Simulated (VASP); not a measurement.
# MgZn2 (P-62m) in VASP: a series of runs

Runs on MgZn2. Level: PBEsol. Tasks: single point.

Program: VASP 6.6.1. These are calculated values, not measurements. Logs are shortened: lines on timing, memory, paths and dates and some standing lists are left out, and cuts for length are marked.

## 1. The structure

It takes space group P-62m (No. 189, hexagonal). The conventional cell has a = 4.973 Å, b = 4.973 Å, c = 4.773 Å, α = 90.00°, β = 90.00°, γ = 120.00°. Mg (site symmetry -6) has 9 Zn at 2.87 to 2.93 Å and 3 Mg at 2.87 Å as nearest neighbours. Zn (site symmetry m2m) is surrounded by 8 Zn at 2.75 to 2.93 Å and 4 Mg at 2.93 Å. Zn (site symmetry -62m) is surrounded by 6 Zn at 2.87 Å and 6 Mg at 2.87 Å.

The cell comes from a database or a generator and needn't be the stable form of this composition.

## 2. Single point, PBEsol

Contents of INCAR:

```
SYSTEM = MgZn2
PREC = Accurate
ENCUT = 520
EDIFF = 1E-6
ISMEAR = -1
SIGMA = 0.1
LREAL = .False.
LASPH = .True.
NELM = 80
ALGO = Normal
ISIF = 2
LWAVE = .False.
LCHARG = .False.
GGA = PS
NBANDS = 35
```

Contents of KPOINTS:

```
Automatic mesh
0
Gamma
  6 6 5
  0 0 0
```

Contents of POSCAR:

```
MgZn2
1.0
    4.9727900000      0.0000000000      0.0000000000
   -2.4863900000      4.3065600000      0.0000000000
    0.0000000000      0.0000000000      4.7729000000
Mg Zn
2 4
Direct
    0.6666666667      0.3333333333      0.5000000000
    0.3333333333      0.6666666667      0.5000000000
    0.0000000000      0.3196200000      0.0000000000
    0.6803800000      0.6803800000      0.0000000000
    0.3196200000      0.0000000000      0.0000000000
    0.0000000000      0.0000000000      0.5000000000
```

Potentials or basis: VASP PAW PBE potentials, release 64 (Mg, Zn).

On the command line:

```
$ cat potpaw_PBE.64/Mg/POTCAR potpaw_PBE.64/Zn/POTCAR > POTCAR
$ mpirun -np 1 vasp_std > vasp.out
```

OUTCAR:

```text
SYSTEM = MgZn2
   PREC = Accurate
   ENCUT = 520
   EDIFF = 1E-6
   ISMEAR = -1
   LREAL = .False.
   LASPH = .True.
   NELM = 80
   ISIF = 2
   GGA = PS

 ion  position               nearest neighbor table
   1  0.667  0.333  0.500-   6 2.87   2 2.87   2 2.87   6 2.87   2 2.87   6 2.87   4 2.93   4 2.93
                             3 2.93   3 2.93   5 2.93   5 2.93
   2  0.333  0.667  0.500-   6 2.87   1 2.87   1 2.87   6 2.87   1 2.87   6 2.87   5 2.93   5 2.93
                             3 2.93   3 2.93   4 2.93   4 2.93
   3  0.000  0.320  0.000-   5 2.75   4 2.75   6 2.87   6 2.87   1 2.93   1 2.93   2 2.93   2 2.93
                             4 2.93   5 2.93   5 2.93   4 2.93
   4  0.680  0.680  0.000-   3 2.75   5 2.75   6 2.87   6 2.87   1 2.93   1 2.93   2 2.93   2 2.93
                             3 2.93   5 2.93   5 2.93   3 2.93
   5  0.320  0.000  0.000-   3 2.75   4 2.75   6 2.87   6 2.87   2 2.93   2 2.93   1 2.93   1 2.93
                             3 2.93   4 2.93   4 2.93   3 2.93
   6  0.000  0.000  0.500-   3 2.87   3 2.87   5 2.87   5 2.87   4 2.87   4 2.87   1 2.87   2 2.87
                             2 2.87   1 2.87   1 2.87   2 2.87

  LATTYP: Found a hexagonal cell.
 ALAT       =     4.9727900000
 C/A-ratio  =     0.9598032493

  Lattice vectors:

 A1 = (   4.9727900000,   0.0000000000,   0.0000000000)
 A2 = (  -2.4863900000,   4.3065600000,   0.0000000000)
 A3 = (   0.0000000000,   0.0000000000,   4.7729000000)

Analysis of symmetry for initial positions (statically):
=====================================================================
 Subroutine PRICEL returns:
 Original cell was already a primitive cell.

 Routine SETGRP: Setting up the symmetry group for a
 hexagonal supercell.

 Subroutine GETGRP returns: Found 12 space group operations
 (whereof 12 operations were pure point group operations)
 out of a pool of 24 trial point group operations.

The static configuration has the point symmetry D_3h.

Analysis of symmetry for dynamics (positions and initial velocities):
=====================================================================
 Subroutine PRICEL returns:
 Original cell was already a primitive cell.

 Routine SETGRP: Setting up the symmetry group for a
 hexagonal supercell.

 Subroutine GETGRP returns: Found 12 space group operations
 (whereof 12 operations were pure point group operations)
 out of a pool of 24 trial point group operations.

The dynamic configuration has the point symmetry D_3h.

 Subroutine INISYM returns: Found 12 space group operations
 (whereof 12 operations are pure point group operations),
 and found     1 'primitive' translations

----------------------------------------------------------------------------------------

                                     Primitive cell

  volume of cell :     102.2146

  direct lattice vectors                    reciprocal lattice vectors
     4.972790000  0.000000000  0.000000000     0.201094355  0.116101713  0.000000000
    -2.486390000  4.306560000  0.000000000     0.000000000  0.232203894  0.000000000
     0.000000000  0.000000000  4.772900000     0.000000000  0.000000000  0.209516227

  length of vectors
     4.972790000  4.972785363  4.772900000     0.232203677  0.232203894  0.209516227

  position of ions in fractional coordinates (direct lattice)
     0.666666667  0.333333333  0.500000000
     0.333333333  0.666666667  0.500000000
     1.000000000  0.319620000  0.000000000
     0.680380000  0.680380000  0.000000000
     0.319620000  0.000000000  0.000000000
     0.000000000  0.000000000  0.500000000

  ion indices of the primitive-cell ions
   primitive index   ion index
                 1           1
                 2           2
                 3           3
                 4           4
                 5           5
                 6           6

----------------------------------------------------------------------------------------

 KPOINTS: Automatic mesh

Automatic generation of k-mesh.
 Grid dimensions read from file:
 generate k-points for:    6    6    5

 Generating k-lattice:

  Cartesian coordinates                     Fractional coordinates (reciprocal lattice)
     0.033515726  0.019350286  0.000000000     0.166666667 -0.000000000  0.000000000
     0.000000000  0.038700649  0.000000000     0.000000000  0.166666667  0.000000000
     0.000000000  0.000000000  0.041903245     0.000000000  0.000000000  0.200000000

  Length of vectors
     0.038700613  0.038700649  0.041903245

  Shift w.r.t. Gamma in fractional coordinates (k-lattice)
     0.000000000  0.000000000  0.000000000

 Subroutine IBZKPT returns following result:
 ===========================================

 Found     21 irreducible k-points:

 Following reciprocal coordinates:
            Coordinates               Weight
  0.000000  0.000000  0.000000      1.000000
  0.166667  0.000000  0.000000      6.000000
  0.333333  0.000000  0.000000      6.000000
  0.500000 -0.000000  0.000000      3.000000
  0.166667  0.166667  0.000000      6.000000
  0.333333  0.166667  0.000000     12.000000
[... 13 lines left out ...]
  0.333333  0.166667  0.400000     24.000000
  0.333333  0.333333  0.400000      4.000000
   k-points           NKPTS =     21   k-points in BZ     NKDIM =     21   number of bands    NBANDS=     35
   number of dos      NEDOS =    301   number of ions     NIONS =      6
   total plane-waves  NPLWV =  57600
   dimension x,y,z NGX =    40 NGY =   40 NGZ =   36
   dimension x,y,z NGXF=    80 NGYF=   80 NGZF=   72
   ions per type =               2   4
   NGX,Y,Z   is equivalent  to a cutoff of  13.37, 13.37, 12.54 a.u.
   NGXF,Y,Z  is equivalent  to a cutoff of  26.74, 26.74, 25.08 a.u.
 SYSTEM =  MgZn2
   PREC   = accura    normal or accurate (medium, high low for compatibility)
   ISTART =      0    job   : 0-new  1-cont  2-samecut
   ICHARG =      2    charge: 1-file 2-atom 10-const
   ISPIN  =      1    spin polarized calculation?
   LNONCOLLINEAR =      F non collinear calculations
   LSORBIT =      F    spin-orbit coupling
   LASPH  =      T    aspherical Exc in radial PAW
   ENCUT  =  520.0 eV  38.22 Ry    6.18 a.u.   9.25  9.25  8.87*2*pi/ulx,y,z
   NELM   =     80;   NELMIN=  2; NELMDL= -5     # of ELM steps
   EDIFF  = 0.1E-05   stopping-criterion for ELM
   LREAL  =      F    real-space projection
   EDIFFG = 0.1E-04   stopping-criterion for IOM
   NSW    =      0    number of steps for IOM
   IBRION =     -1    ionic relax: 0-MD 1-quasi-New 2-CG
   NFREE  =      0    steps in history (QN), initial steepest desc. (CG)
   ISIF   =      2    stress and relaxation
   ISYM   =      2    0-nonsym 1-usesym 2-fastsym
   POTIM  = 0.5000    time-step for ionic-motion
   TEBEG  =    0.0;   TEEND  =   0.0 temperature during run
   PSTRESS=    0.0 pullay stress
   NELECT =      52.0000    total number of electrons
   NUPDOWN=      -1.0000    fix difference up-down
   EMIN   =  10.00;   EMAX   =-10.00  energy-range for DOS
   EFERMI =   0.00;   METHOD = LEGACY
   ISMEAR =    -1;   SIGMA  =   0.10  broadening in eV -4-tet -1-fermi 0-gaus
   EFERMI_NEDOS =   21; number of points for ismear=-14 and -15
   IALGO  =     38    algorithm
   IMIX   =      4    mixing-type and parameters
     AMIX     =   0.40;   BMIX     =  1.00
     AMIX_MAG =   1.60;   BMIX_MAG =  1.00
  volume/ion in A,a.u.               =      17.04       114.96
  Fermi-wavevector in a.u.,A,eV,Ry     =   1.306888  2.469660 23.238147  1.707956
  Thomas-Fermi vector in A             =   2.437659
   LORBIT       =      0    0 simple, 1 ext, 2 COOP (PROOUT), +10 PAW based schemes
   GGA     = PS    functional components
   LHFCALC =     F    Hartree Fock is set to
   AEXX    =    0.0000 exact exchange contribution
   IVDW    =     0    specifies the selected vdW correction
   LEPSILON=     F    determine dielectric tensor
   LRPA    =     F    only Hartree local field effects (RPA)
 non-spin polarized calculation
  energy-cutoff  :      520.00
  volume of cell :      102.21
 maximum number of plane-waves:      2766
 NGX is ok and might be reduce to    40
   NGX = 19   NGY = 19   NGZ = 17

 number of electron      52.0000031 magnetization

 Free energy of the ion-electron system (eV)
  ---------------------------------------------------
  ext. energy  EPLUGINS =         0.00000000
  ---------------------------------------------------
  free energy    TOTEN  =        -9.78618554 eV

  energy without entropy =       -9.73841780  energy(sigma->0) =       -9.76230167

 E-fermi :   2.9590     XC(G=0): -10.5791

 val. band max:        2.8971924950   @ k =   0.3333   0.3333   0.0000
 cond. band min:       3.0018738477   @ k =   0.0000   0.0000   0.4000
 fundamental gap:      0.1046813527
 Fermi energy:         2.9590375648

 k-point     1 :       0.0000    0.0000    0.0000
  band No.  band energies     occupation
      1      -6.3198      2.00000
      2      -4.8849      2.00000
      3      -4.6722      2.00000
      4      -4.6722      2.00000
      5      -4.6333      2.00000
      6      -4.6080      2.00000
[... 27 lines left out ...]
     34       8.8619      0.00000
     35       8.8646      0.00000

 k-point     2 :       0.1667    0.0000    0.0000
  band No.  band energies     occupation
      1      -6.0949      2.00000
      2      -4.8573      2.00000
      3      -4.6898      2.00000
      4      -4.6794      2.00000
      5      -4.6749      2.00000
      6      -4.6219      2.00000
[... 27 lines left out ...]
     34       8.5200      0.00000
     35       8.6798      0.00000

 k-point     3 :       0.3333    0.0000    0.0000
  band No.  band energies     occupation
      1      -5.4707      2.00000
      2      -4.8696      2.00000
      3      -4.7244      2.00000
      4      -4.7202      2.00000
      5      -4.6481      2.00000
      6      -4.6184      2.00000
[... 27 lines left out ...]
     34       8.1969      0.00000
     35       8.9045      0.00000
[... 609 lines left out ...]
 k-point    20 :       0.3333    0.1667    0.4000
  band No.  band energies     occupation
      1      -4.8979      2.00000
      2      -4.8298      2.00000
      3      -4.7699      2.00000
      4      -4.7405      2.00000
      5      -4.7103      2.00000
      6      -4.6336      2.00000
[... 27 lines left out ...]
     34      10.3557      0.00000
     35      10.5760      0.00000

 k-point    21 :       0.3333    0.3333    0.4000
  band No.  band energies     occupation
      1      -4.9014      2.00000
      2      -4.8133      2.00000
      3      -4.8054      2.00000
      4      -4.8054      2.00000
      5      -4.6917      2.00000
      6      -4.6917      2.00000
[... 27 lines left out ...]
     34      10.0655      0.00000
     35      10.0655      0.00000

------------------------ aborting loop because EDIFF is reached ----------------------------------------

  FORCE on cell =-STRESS in cart. coord.  units (eV):
  Direction    XX          YY          ZZ          XY          YZ          ZX
  --------------------------------------------------------------------------------------
  -------------------------------------------------------------------------------------
  Total       -1.3557675     -1.3557659     -2.8971993     -0.0000016      0.0000000     -0.0000000
  in kB      -21.2511697    -21.2511453    -45.4125606     -0.0000247      0.0000000     -0.0000000
  external PRESSURE =     -29.3049585 kB  Pullay stress =       0.0000000 kB

 VOLUME and BASIS-vectors are now :
 -----------------------------------------------------------------------------
  energy-cutoff  :      520.00
  volume of cell :      102.21
      direct lattice vectors                 reciprocal lattice vectors
     4.972790000  0.000000000  0.000000000     0.201094355  0.116101713  0.000000000
    -2.486390000  4.306560000  0.000000000     0.000000000  0.232203894  0.000000000
     0.000000000  0.000000000  4.772900000     0.000000000  0.000000000  0.209516227

 POSITION                                       TOTAL-FORCE (eV/Angst)
 -----------------------------------------------------------------------------------
      2.48640      1.43552      2.38645         0.000000     -0.000000      0.000000
      0.00000      2.87104      2.38645         0.000000     -0.000000      0.000000
     -0.79470      1.37646      0.00000         0.049125     -0.085086      0.000000
      1.69170      2.93010      0.00000         0.049125      0.085086      0.000000
      1.58940      0.00000      0.00000        -0.098249     -0.000000     -0.000000
      0.00000      0.00000      2.38645         0.000000      0.000000      0.000000
 -----------------------------------------------------------------------------------
    total drift:                               -0.000010      0.000024      0.000000

  FREE ENERGIE OF THE ION-ELECTRON SYSTEM (eV)
  ---------------------------------------------------
  free  energy   TOTEN  =        -9.7861855434 eV

  energy  without entropy=       -9.7384177959  energy(sigma->0) =       -9.76230167
```

Wall time 57 s (1 thread of Intel Xeon Platinum 8488C (Sapphire Rapids), shared host); peak memory 0.25 GiB.

What came out:

| Item | Value |
| --- | --- |
| Free energy | -9.7862 eV |
| Pressure | -2.9 GPa |
| Largest force | 0.098 eV/Å |
| Band gap on the k mesh | none (metal or under the smearing width) |

Forces on the atoms (eV/Å):
```
Mg   0.000  0.000  0.000
Mg   0.000  0.000  0.000
Zn   0.049 -0.085  0.000
Zn   0.049  0.085  0.000
Zn  -0.098  0.000  0.000
Zn   0.000  0.000  0.000
```

Caveat: the PAW data sets were made with another functional, which shifts forces and pressure a little.

(Part 1 of 2 ends here.)
